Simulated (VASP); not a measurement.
# HoTeI (P-6m2) in VASP: a series of runs

HoTeI is run at these levels: PBE; tasks: single point, relaxation of cell and atoms.

Program: VASP 6.6.1. These are calculated values, not measurements. Logs are shortened: lines on timing, memory, paths and dates and some standing lists are left out, and cuts for length are marked.

## Step 1: The cell of the first run

It takes space group P-6m2 (No. 187, hexagonal). Conventional cell: a = 5.147 Å, b = 5.147 Å, c = 4.121 Å, α = 90.00°, β = 90.00°, γ = 120.00°. Within 3.9 Å of Ho (site symmetry -6m2) lie 3 I at 2.97 Å and 6 Te at 3.62 Å. Te (site symmetry -6m2) has 6 I at 3.62 Å and 6 Ho at 3.62 Å and 2 Te at 4.12 Å within 4.8 Å. I (site symmetry -6m2) has 3 Ho at 2.97 Å and 6 Te at 3.62 Å within 3.9 Å.

The cell was built from a structure type or drawn by symmetry, and may not be a known phase.

## Step 2: Single point, PBE

INCAR reads:

```
PREC = Accurate
ENCUT = 500
EDIFF = 1E-6
ISMEAR = 0
SIGMA = 0.1
LREAL = F
LASPH = T
NELM = 200
ALGO = Normal
ISIF = 2
LWAVE = F
LCHARG = F
GGA = PE
NBANDS = 18
GGA_COMPAT = F
LMAXMIX = 6
```

KPOINTS reads:

```
regular mesh
0
Gamma
  12 12 12
```

POSCAR reads:

```
HoTeI
1.0
    5.1467984817     -0.0000000029      0.0000000000
   -2.5733992383      4.4572582348      0.0000000000
    0.0000000000      0.0000000000      4.1213345438
Ho Te I
1 1 1
Direct
    0.3333333333      0.6666666667      0.5000000000
    0.6666666667      0.3333333333      0.0000000000
    0.0000000000      0.0000000000      0.5000000000
```

Potentials or basis: VASP PAW PBE potentials, release 64 (Ho_3, Te, I), 4f in core.

Run with:

```
$ cat potpaw_PBE.64/Ho_3/POTCAR potpaw_PBE.64/Te/POTCAR potpaw_PBE.64/I/POTCAR > POTCAR
$ mpirun -np 1 vasp_std > vasp.out
```

OUTCAR:

```text
PREC = Accurate
   ENCUT = 500
   EDIFF = 1E-6
   ISMEAR = 0
   LREAL = F
   LASPH = T
   NELM = 200
   ISIF = 2
   GGA = PE

 ion  position               nearest neighbor table
   1  0.333  0.667  0.500-   3 2.97   3 2.97   3 2.97   2 3.62   2 3.62   2 3.62   2 3.62   2 3.62
                             2 3.62
   2  0.667  0.333  0.000-   3 3.62   3 3.62   1 3.62   1 3.62   1 3.62   1 3.62   3 3.62   3 3.62
                             3 3.62   3 3.62   1 3.62   1 3.62
   3  0.000  0.000  0.500-   1 2.97   1 2.97   1 2.97   2 3.62   2 3.62   2 3.62   2 3.62   2 3.62
                             2 3.62

  LATTYP: Found a hexagonal cell.
 ALAT       =     5.1467984817
 C/A-ratio  =     0.8007569285

  Lattice vectors:

 A1 = (   5.1467984817,  -0.0000000029,   0.0000000000)
 A2 = (  -2.5733992383,   4.4572582348,   0.0000000000)
 A3 = (   0.0000000000,   0.0000000000,   4.1213345438)

Analysis of symmetry for initial positions (statically):
=====================================================================
 Subroutine PRICEL returns:
 Original cell was already a primitive cell.

 Routine SETGRP: Setting up the symmetry group for a
 hexagonal supercell.

 Subroutine GETGRP returns: Found 12 space group operations
 (whereof 12 operations were pure point group operations)
 out of a pool of 24 trial point group operations.

The static configuration has the point symmetry D_3h.

Analysis of symmetry for dynamics (positions and initial velocities):
=====================================================================
 Subroutine PRICEL returns:
 Original cell was already a primitive cell.

 Routine SETGRP: Setting up the symmetry group for a
 hexagonal supercell.

 Subroutine GETGRP returns: Found 12 space group operations
 (whereof 12 operations were pure point group operations)
 out of a pool of 24 trial point group operations.

The dynamic configuration has the point symmetry D_3h.

 Subroutine INISYM returns: Found 12 space group operations
 (whereof 12 operations are pure point group operations),
 and found     1 'primitive' translations

----------------------------------------------------------------------------------------

                                     Primitive cell

  volume of cell :      94.5459

  direct lattice vectors                    reciprocal lattice vectors
     5.146798482 -0.000000003  0.000000000     0.194295542  0.112176583  0.000000000
    -2.573399238  4.457258235  0.000000000     0.000000000  0.224353167  0.000000000
     0.000000000  0.000000000  4.121334544     0.000000000  0.000000000  0.242639851

  length of vectors
[... 88 lines left out ...]
   IBRION =     -1    ionic relax: 0-MD 1-quasi-New 2-CG
   NFREE  =      0    steps in history (QN), initial steepest desc. (CG)
   ISIF   =      2    stress and relaxation
   ISYM   =      2    0-nonsym 1-usesym 2-fastsym
   POTIM  = 0.5000    time-step for ionic-motion
   TEBEG  =    0.0;   TEEND  =   0.0 temperature during run
   PSTRESS=    0.0 pullay stress
   NELECT =      22.0000    total number of electrons
   NUPDOWN=      -1.0000    fix difference up-down
   EMIN   =  10.00;   EMAX   =-10.00  energy-range for DOS
   EFERMI =   0.00;   METHOD = LEGACY
   ISMEAR =     0;   SIGMA  =   0.10  broadening in eV -4-tet -1-fermi 0-gaus
   EFERMI_NEDOS =   21; number of points for ismear=-14 and -15
   IALGO  =     38    algorithm
   IMIX   =      4    mixing-type and parameters
     AMIX     =   0.40;   BMIX     =  1.00
     AMIX_MAG =   1.60;   BMIX_MAG =  1.00
  volume/ion in A,a.u.               =      31.52       212.68
  Fermi-wavevector in a.u.,A,eV,Ry     =   1.006935  1.902831 13.795194  1.013918
  Thomas-Fermi vector in A             =   2.139709
   LORBIT       =      0    0 simple, 1 ext, 2 COOP (PROOUT), +10 PAW based schemes
   GGA     = PE    functional components
   LHFCALC =     F    Hartree Fock is set to
   AEXX    =    0.0000 exact exchange contribution
   IVDW    =     0    specifies the selected vdW correction
   LEPSILON=     F    determine dielectric tensor
   LRPA    =     F    only Hartree local field effects (RPA)
 non-spin polarized calculation
 Gauss-broadening in eV      SIGMA  =   0.10
  energy-cutoff  :      500.00
  volume of cell :       94.55
 maximum number of plane-waves:      2433
 NGX is ok and might be reduce to    40
   NGX = 19   NGY = 19   NGZ = 15

 number of electron      21.9999999 magnetization

 Free energy of the ion-electron system (eV)
  ---------------------------------------------------
  ext. energy  EPLUGINS =         0.00000000
  ---------------------------------------------------
  free energy    TOTEN  =       -11.75688035 eV

  energy without entropy =      -11.75519133  energy(sigma->0) =      -11.75603584

 E-fermi :   5.7955     XC(G=0):  -9.5565

 val. band max:        5.7952397427   @ k =   0.1667   0.0000   0.0000
 cond. band min:       5.8259255342   @ k =   0.0833   0.0000   0.0833
 fundamental gap:      0.0306857916
 Fermi energy:         5.7954669177

 k-point     1 :       0.0000    0.0000    0.0000
  band No.  band energies     occupation
      1     -19.5272      2.00000
      2     -19.5272      2.00000
      3     -19.5124      2.00000
      4      -8.5224      2.00000
      5      -4.5714      2.00000
      6       0.7082      2.00000
[... 481 lines left out ...]
      5      -4.9261      2.00000
      6       0.8729      2.00000
[... 10 lines left out ...]
     17       9.4020      0.00000
     18      11.5108      0.00000

 [... further k-points ...]

------------------------ aborting loop because EDIFF is reached ----------------------------------------

  FORCE on cell =-STRESS in cart. coord.  units (eV):
  Direction    XX          YY          ZZ          XY          YZ          ZX
  --------------------------------------------------------------------------------------
  -------------------------------------------------------------------------------------
  Total        0.0820809      0.0820809      0.0263109      0.0000000      0.0000000      0.0000000
  in kB        1.3909448      1.3909448      0.4458658      0.0000000      0.0000000      0.0000000
  external PRESSURE =       1.0759185 kB  Pullay stress =       0.0000000 kB

 VOLUME and BASIS-vectors are now :
 -----------------------------------------------------------------------------
  energy-cutoff  :      500.00
  volume of cell :       94.55
      direct lattice vectors                 reciprocal lattice vectors
     5.146798482 -0.000000003  0.000000000     0.194295542  0.112176583  0.000000000
    -2.573399238  4.457258235  0.000000000     0.000000000  0.224353167  0.000000000
     0.000000000  0.000000000  4.121334544     0.000000000  0.000000000  0.242639851

 POSITION                                       TOTAL-FORCE (eV/Angst)
 -----------------------------------------------------------------------------------
      0.00000      2.97151      2.06067        -0.000000      0.000000      0.000000
      2.57340      1.48575      0.00000         0.000000     -0.000000      0.000000
      0.00000      0.00000      2.06067        -0.000000      0.000000      0.000000
 -----------------------------------------------------------------------------------
    total drift:                               -0.000000      0.000000     -0.000000

  FREE ENERGIE OF THE ION-ELECTRON SYSTEM (eV)
  ---------------------------------------------------
  free  energy   TOTEN  =       -11.7568803546 eV

  energy  without entropy=      -11.7551913261  energy(sigma->0) =      -11.75603584
```

OSZICAR:

```text
N       E                     dE             d eps       ncg     rms          rms(c)
DAV:   1     0.120532311148E+03    0.12053E+03   -0.89959E+03  5028   0.103E+03
DAV:   2    -0.521455945114E+00   -0.12105E+03   -0.11713E+03  7210   0.300E+02
DAV:   3    -0.116395789444E+02   -0.11118E+02   -0.10920E+02  7768   0.707E+01
DAV:   4    -0.119571436714E+02   -0.31756E+00   -0.31634E+00  7400   0.107E+01
DAV:   5    -0.119670163521E+02   -0.98727E-02   -0.98709E-02  7862   0.196E+00    0.169E+01
DAV:   6    -0.117417796701E+02    0.22524E+00   -0.99709E-01  7646   0.491E+00    0.113E+01
DAV:   7    -0.117574965048E+02   -0.15717E-01   -0.11113E-01  8112   0.230E+00    0.242E+00
DAV:   8    -0.117568830844E+02    0.61342E-03   -0.24999E-02  6928   0.609E-01    0.296E-01
DAV:   9    -0.117569187536E+02   -0.35669E-04   -0.34758E-03  7480   0.283E-01    0.872E-02
DAV:  10    -0.117568800877E+02    0.38666E-04   -0.77538E-04  7912   0.153E-01    0.336E-02
DAV:  11    -0.117568813091E+02   -0.12214E-05   -0.53079E-05  7352   0.441E-02    0.222E-02
DAV:  12    -0.117568803546E+02    0.95443E-06   -0.61691E-06  6680   0.158E-02
   1 F= -.11756880E+02 E0= -.11756036E+02  d E =-.168903E-02
```

stdout:

```text
POSCAR found type information on POSCAR HoTeI
 POSCAR found :  3 types and       3 ions
 scaLAPACK will be used
 LDA part: xc-table for (Slater+PW92), standard interpolation
 POSCAR, INCAR and KPOINTS ok, starting setup
 FFT: planning ... GRIDC
 FFT: planning ... GRID_SOFT
 FFT: planning ... GRID
 WAVECAR not read
 entering main loop
```

Run time: 88 s. Hardware: 1 thread of AMD EPYC 9R45 (Zen 5), shared host; peak memory 0.37 GiB.

What came out:

- Free energy: -11.7569 eV
- Pressure: 0.1 GPa

Caveat: spin-orbit coupling is left out, which moves the levels of the heavy elements; the 4f electrons are frozen in the core, so they carry no moment and show no levels; the run has no spin polarisation.

## Step 3: Relaxation of cell and atoms, PBE

INCAR reads:

```
PREC     = Accurate       # precision mode
ENCUT    = 500            # plane-wave cutoff, eV
EDIFF    = 1E-7           # SCF threshold, eV
ISMEAR   = 0              # smearing method
SIGMA    = 0.1            # smearing width, eV
LREAL    = False          # projectors in reciprocal space
LASPH    = True           # aspherical terms in the spheres
NELM     = 200            # most SCF steps
ALGO     = Normal         # electronic algorithm
ISIF     = 3              # what is computed and relaxed
LWAVE    = False          # write WAVECAR
LCHARG   = False          # write CHGCAR
GGA      = PE             # functional
IBRION   = 2              # ionic algorithm
NSW      = 100            # ionic steps
EDIFFG   = -0.01          # ionic threshold
GGA_COMPAT= False        
NELMIN   = 4            
LMAXMIX  = 6              # l up to which the mixer works
```

KPOINTS is that of step 2.

POSCAR is that of step 2.

Potentials or basis: VASP PAW PBE potentials, release 64 (Ho_3, Te, I), 4f in core.

Run with:

```
$ cat potpaw_PBE.64/Ho_3/POTCAR potpaw_PBE.64/Te/POTCAR potpaw_PBE.64/I/POTCAR > POTCAR
$ mpirun -np 1 vasp_std > vasp.out
```

Run time: 2.8 min. Hardware: 1 thread of AMD EPYC 9R45 (Zen 5), shared host; peak memory 0.36 GiB.

It converged, with:

| Quantity | Value |
| --- | --- |
| Free energy | -11.7569 eV |
| Relaxed volume | 31.57 Å³/atom |
| Relaxed cell | a = 5.151 Å, b = 5.151 Å, c = 4.122 Å, α = 90.00°, β = 90.00°, γ = 120.00° |
| Space group after relaxing (to 0.1 Å) | P-6m2 (No. 187) |
| Energy gained by relaxing | 0.0 meV/atom |
| Ionic steps | 3 |
| Pressure after relaxing | 0.0 GPa |

Final structure:
```
Ho Te I
1.0
     5.15087    0.00000    0.00000
    -2.57543    4.46078    0.00000
     0.00000    0.00000    4.12233
Ho Te I
1 1 1
Direct
  0.33333 0.66667 0.50000
  0.66667 0.33333 0.00000
  0.00000 0.00000 0.50000
```

Levels at points of the mesh, in eV from the Fermi level:
```csv
k point,band 7,band 8,band 9,band 10,band 11,band 12,band 13,band 14,band 15
"(0.00, 0.00, 0.00)",-5.08,-3.18,-1.42,-1.42,-0.58,0.43,1.84,1.95,1.95
"(0.50, 0.00, 0.00)",-4.86,-2.98,-2.35,-1.36,-0.75,0.85,1.36,1.71,3.02
"(0.00, 0.00, 0.50)",-4.51,-3.76,-3.11,-1.89,-1.89,0.85,0.85,2.95,2.95
"(0.50, 0.00, 0.50)",-5.19,-4.09,-2.57,-2.06,-1.15,1.48,2.03,2.70,2.77
```

Caveat: spin-orbit coupling is left out, which moves the levels of the heavy elements; the 4f electrons are frozen in the core, so they carry no moment and show no levels; the run has no spin polarisation. Spin polarisation is off, so any magnetic state and its effect on volume and gap are missing.

## Step 4: Relaxation of cell and atoms, PBE

This run uses another cell than the first one, of 42.78 Å³/atom.

INCAR reads:

```
  PREC = Accurate
  ENCUT = 500
  EDIFF = 1E-7
  ISMEAR = 0
  SIGMA = 0.01
  LREAL = F
  LASPH = T
  NELM = 200
  ALGO = Normal
  ISIF = 3
  LWAVE = F
  LCHARG = F
  GGA = PE
  IBRION = 2
  NSW = 100
  EDIFFG = -0.01
  GGA_COMPAT = F
  NELMIN = 4
  LMAXMIX = 6
```

KPOINTS reads:

```
regular mesh
0
Gamma
  12 12 6
```

POSCAR reads:

```
HoTeI
1.0
    5.1226925100      0.0000000000      0.0000000000
   -2.5613462500      4.4363818500      0.0000000000
    0.0000000000      0.0000000000      5.6472757500
Ho Te I
1 1 1
Direct
    0.3333333300      0.6666666700      0.5000000000
    0.6666666700      0.3333333300      0.0000000000
    0.0000000000      0.0000000000      0.5000000000
```

Potentials or basis: VASP PAW PBE potentials, release 64 (Ho_3, Te, I), 4f in core.

Run with:

```
$ cat potpaw_PBE.64/Ho_3/POTCAR potpaw_PBE.64/Te/POTCAR potpaw_PBE.64/I/POTCAR > POTCAR
$ mpirun -np 1 vasp_std > vasp.out
```

OUTCAR:

```text
PREC = Accurate
   ENCUT = 500
   EDIFF = 1E-7
   ISMEAR = 0
   LREAL = F
   LASPH = T
   NELM = 200
   ISIF = 3
   GGA = PE
   IBRION = 2
   NSW = 100
   EDIFFG = -0.01
   NELMIN = 4

 ion  position               nearest neighbor table
   1  0.333  0.667  0.500-   3 2.96   3 2.96   3 2.96
   2  0.667  0.333  0.000-
   3  0.000  0.000  0.500-   1 2.96   1 2.96   1 2.96

  LATTYP: Found a hexagonal cell.
 ALAT       =     5.1226925100
 C/A-ratio  =     1.1024038119

  Lattice vectors:

 A1 = (   5.1226925100,   0.0000000000,   0.0000000000)
 A2 = (  -2.5613462500,   4.4363818500,   0.0000000000)
 A3 = (   0.0000000000,   0.0000000000,   5.6472757500)

Analysis of symmetry for initial positions (statically):
=====================================================================
 Subroutine PRICEL returns:
 Original cell was already a primitive cell.

 Routine SETGRP: Setting up the symmetry group for a
 hexagonal supercell.

 Subroutine GETGRP returns: Found 12 space group operations
 (whereof 12 operations were pure point group operations)
 out of a pool of 24 trial point group operations.

The static configuration has the point symmetry D_3h.

Analysis of symmetry for dynamics (positions and initial velocities):
[... 161 lines left out ...]
  free energy    TOTEN  =       -10.56319004 eV

  energy without entropy =      -10.56319004  energy(sigma->0) =      -10.56319004

------------------------ aborting loop because EDIFF is reached ----------------------------------------

  FORCE on cell =-STRESS in cart. coord.  units (eV):
  Direction    XX          YY          ZZ          XY          YZ          ZX
  --------------------------------------------------------------------------------------
  -------------------------------------------------------------------------------------
  Total       -1.0560682     -1.0560682     -7.1396296     -0.0000000     -0.0000000      0.0000000
  in kB      -13.1836706    -13.1836706    -89.1292108     -0.0000000     -0.0000000      0.0000000
  external PRESSURE =     -38.4988507 kB  Pullay stress =       0.0000000 kB
[... 965 lines left out ...]
      4      -6.9487      2.00000
      5      -3.6809      2.00000
      6       1.9866      2.00000
      7       2.1725      2.00000
      8       3.5831      2.00000
      9       4.8114      2.00000
     10       5.7288      2.00000
     11       6.5985      2.00000
     12       8.5472      0.00000
     13       9.2001      0.00000
     14      10.2705      0.00000
     15      10.8063      0.00000

 [... further k-points ...]

[... ionic steps 4 to 9 ...]

--------------------------------------- Ionic step       10  -------------------------------------------

 number of electron      22.0000000 magnetization

------------------------ aborting loop because EDIFF is reached ----------------------------------------
[... 69 lines left out ...]
--------------------------------------- Ionic step       12  -------------------------------------------

 number of electron      22.0000000 magnetization

 Free energy of the ion-electron system (eV)
  ---------------------------------------------------
  ext. energy  EPLUGINS =         0.00000000
  ---------------------------------------------------
  free energy    TOTEN  =       -11.75881239 eV

  energy without entropy =      -11.75881011  energy(sigma->0) =      -11.75881125

 E-fermi :   5.7947     XC(G=0):  -9.5495

 val. band max:        5.7760598350   @ k =   0.1667   0.0000   0.0000
 cond. band min:       5.8105364056   @ k =   0.0000   0.0000   0.1667
 fundamental gap:      0.0344765706
 Fermi energy:         5.7947021197
[... 462 lines left out ...]
  FREE ENERGIE OF THE ION-ELECTRON SYSTEM (eV)
  ---------------------------------------------------
  free  energy   TOTEN  =       -11.7588123879 eV

  energy  without entropy=      -11.7588101109  energy(sigma->0) =      -11.75881125

 reached required accuracy - stopping structural energy minimisation
```

It took 9.9 min on 1 thread of AMD EPYC 9R45 (Zen 5), shared host; peak memory 0.38 GiB.

What came out:

| Item | Value |
| --- | --- |
| Free energy | -11.7588 eV |
| Relaxed volume | 31.57 Å³/atom |
| Relaxed cell | a = 5.151 Å, b = 5.151 Å, c = 4.121 Å, α = 90.00°, β = 90.00°, γ = 120.00° |
| Space group after relaxing (to 0.1 Å) | P-6m2 (No. 187) |
| Energy gained by relaxing | 398.5 meV/atom |
| Ionic steps | 12 |
| Pressure after relaxing | 0.0 GPa |
| Band gap on the k mesh | 0.03 eV (least direct gap 0.15 eV) |

The path:
| step | energy change (eV) | largest force (eV/Å) | pressure (GPa) | volume (Å³) |
| --- | --- | --- | --- | --- |
| 1 | 0.0000 | 0.0000 | -3.85 | 128.34 |
| 2 | -0.7275 | 0.0000 | -1.47 | 109.78 |
| 3 | -0.9730 | 0.0000 | 1.15 | 99.54 |
| 4 | -0.7529 | 0.0000 | 11.41 | 80.10 |
| 5 | -1.0243 | 0.0000 | 2.96 | 94.48 |
| 6 | -1.1751 | 0.0000 | -1.45 | 96.82 |
| 7 | -1.1919 | 0.0000 | -0.58 | 96.33 |
| 8 | -1.1919 | 0.0000 | -0.63 | 96.36 |
| 9 | -1.1954 | 0.0000 | -0.05 | 94.66 |
| 10 | -1.1955 | 0.0000 | -0.11 | 94.83 |
| 11 | -1.1956 | 0.0000 | 0.06 | 94.65 |
| 12 | -1.1956 | 0.0000 | 0.00 | 94.70 |

Final structure:
```yaml
crystal:
  lattice:
    - [5.15114, 0.00000, 0.00000]
    - [-2.57557, 4.46101, 0.00000]
    - [0.00000, 0.00000, 4.12112]
  atoms:
    - { symbol: Ho, position: [0.33333, 0.66667, 0.50000] }
    - { symbol: Te, position: [0.66667, 0.33333, 0.00000] }
    - { symbol: I, position: [0.00000, 0.00000, 0.50000] }
```

Caveat: the electronic state changed during the relaxation; the volume moved by over 15 % at a fixed basis, so the end points are rough; spin-orbit coupling is left out, which moves the levels of the heavy elements; the 4f electrons are frozen in the core, so they carry no moment and show no levels. Spin polarisation is off, so any magnetic state and its effect on volume and gap are missing.

## Step 5: Overview

```tsv
task	cell	k mesh	smearing	pressure (GPa)	relaxed volume (Å³/atom)
single point	a = 5.147, b = 5.147, c = 4.121 Å, angles 90.0, 90.0, 120.0°, 3 atoms	12 × 12 × 12	gaussian 0.1 eV	0.1	-
relaxation of cell and atoms	relaxed from a = 5.147, b = 5.147, c = 4.121 Å, angles 90.0, 90.0, 120.0°, 3 atoms	12 × 12 × 12	gaussian 0.1 eV	0.0	31.57
relaxation of cell and atoms	relaxed from a = 5.123, b = 5.123, c = 5.647 Å, angles 90.0, 90.0, 120.0°, 3 atoms	12 × 12 × 6	gaussian 0.01 eV	0.0	31.57
```

Alike in all rows: level PBE; potentials or basis VASP PAW PBE potentials, release 64 (Ho_3, Te, I), 4f in core; no spin polarisation; cutoff (eV) 500.

Caveats: spin-orbit coupling is left out, which moves the levels of the heavy elements; the 4f electrons are frozen in the core, so they carry no moment and show no levels; the run has no spin polarisation (at least some runs); the electronic state changed during the relaxation (at least some runs); the volume moved by over 15 % at a fixed basis, so the end points are rough (at least some runs).

Absolute energies hang on the potentials; compare differences alone.
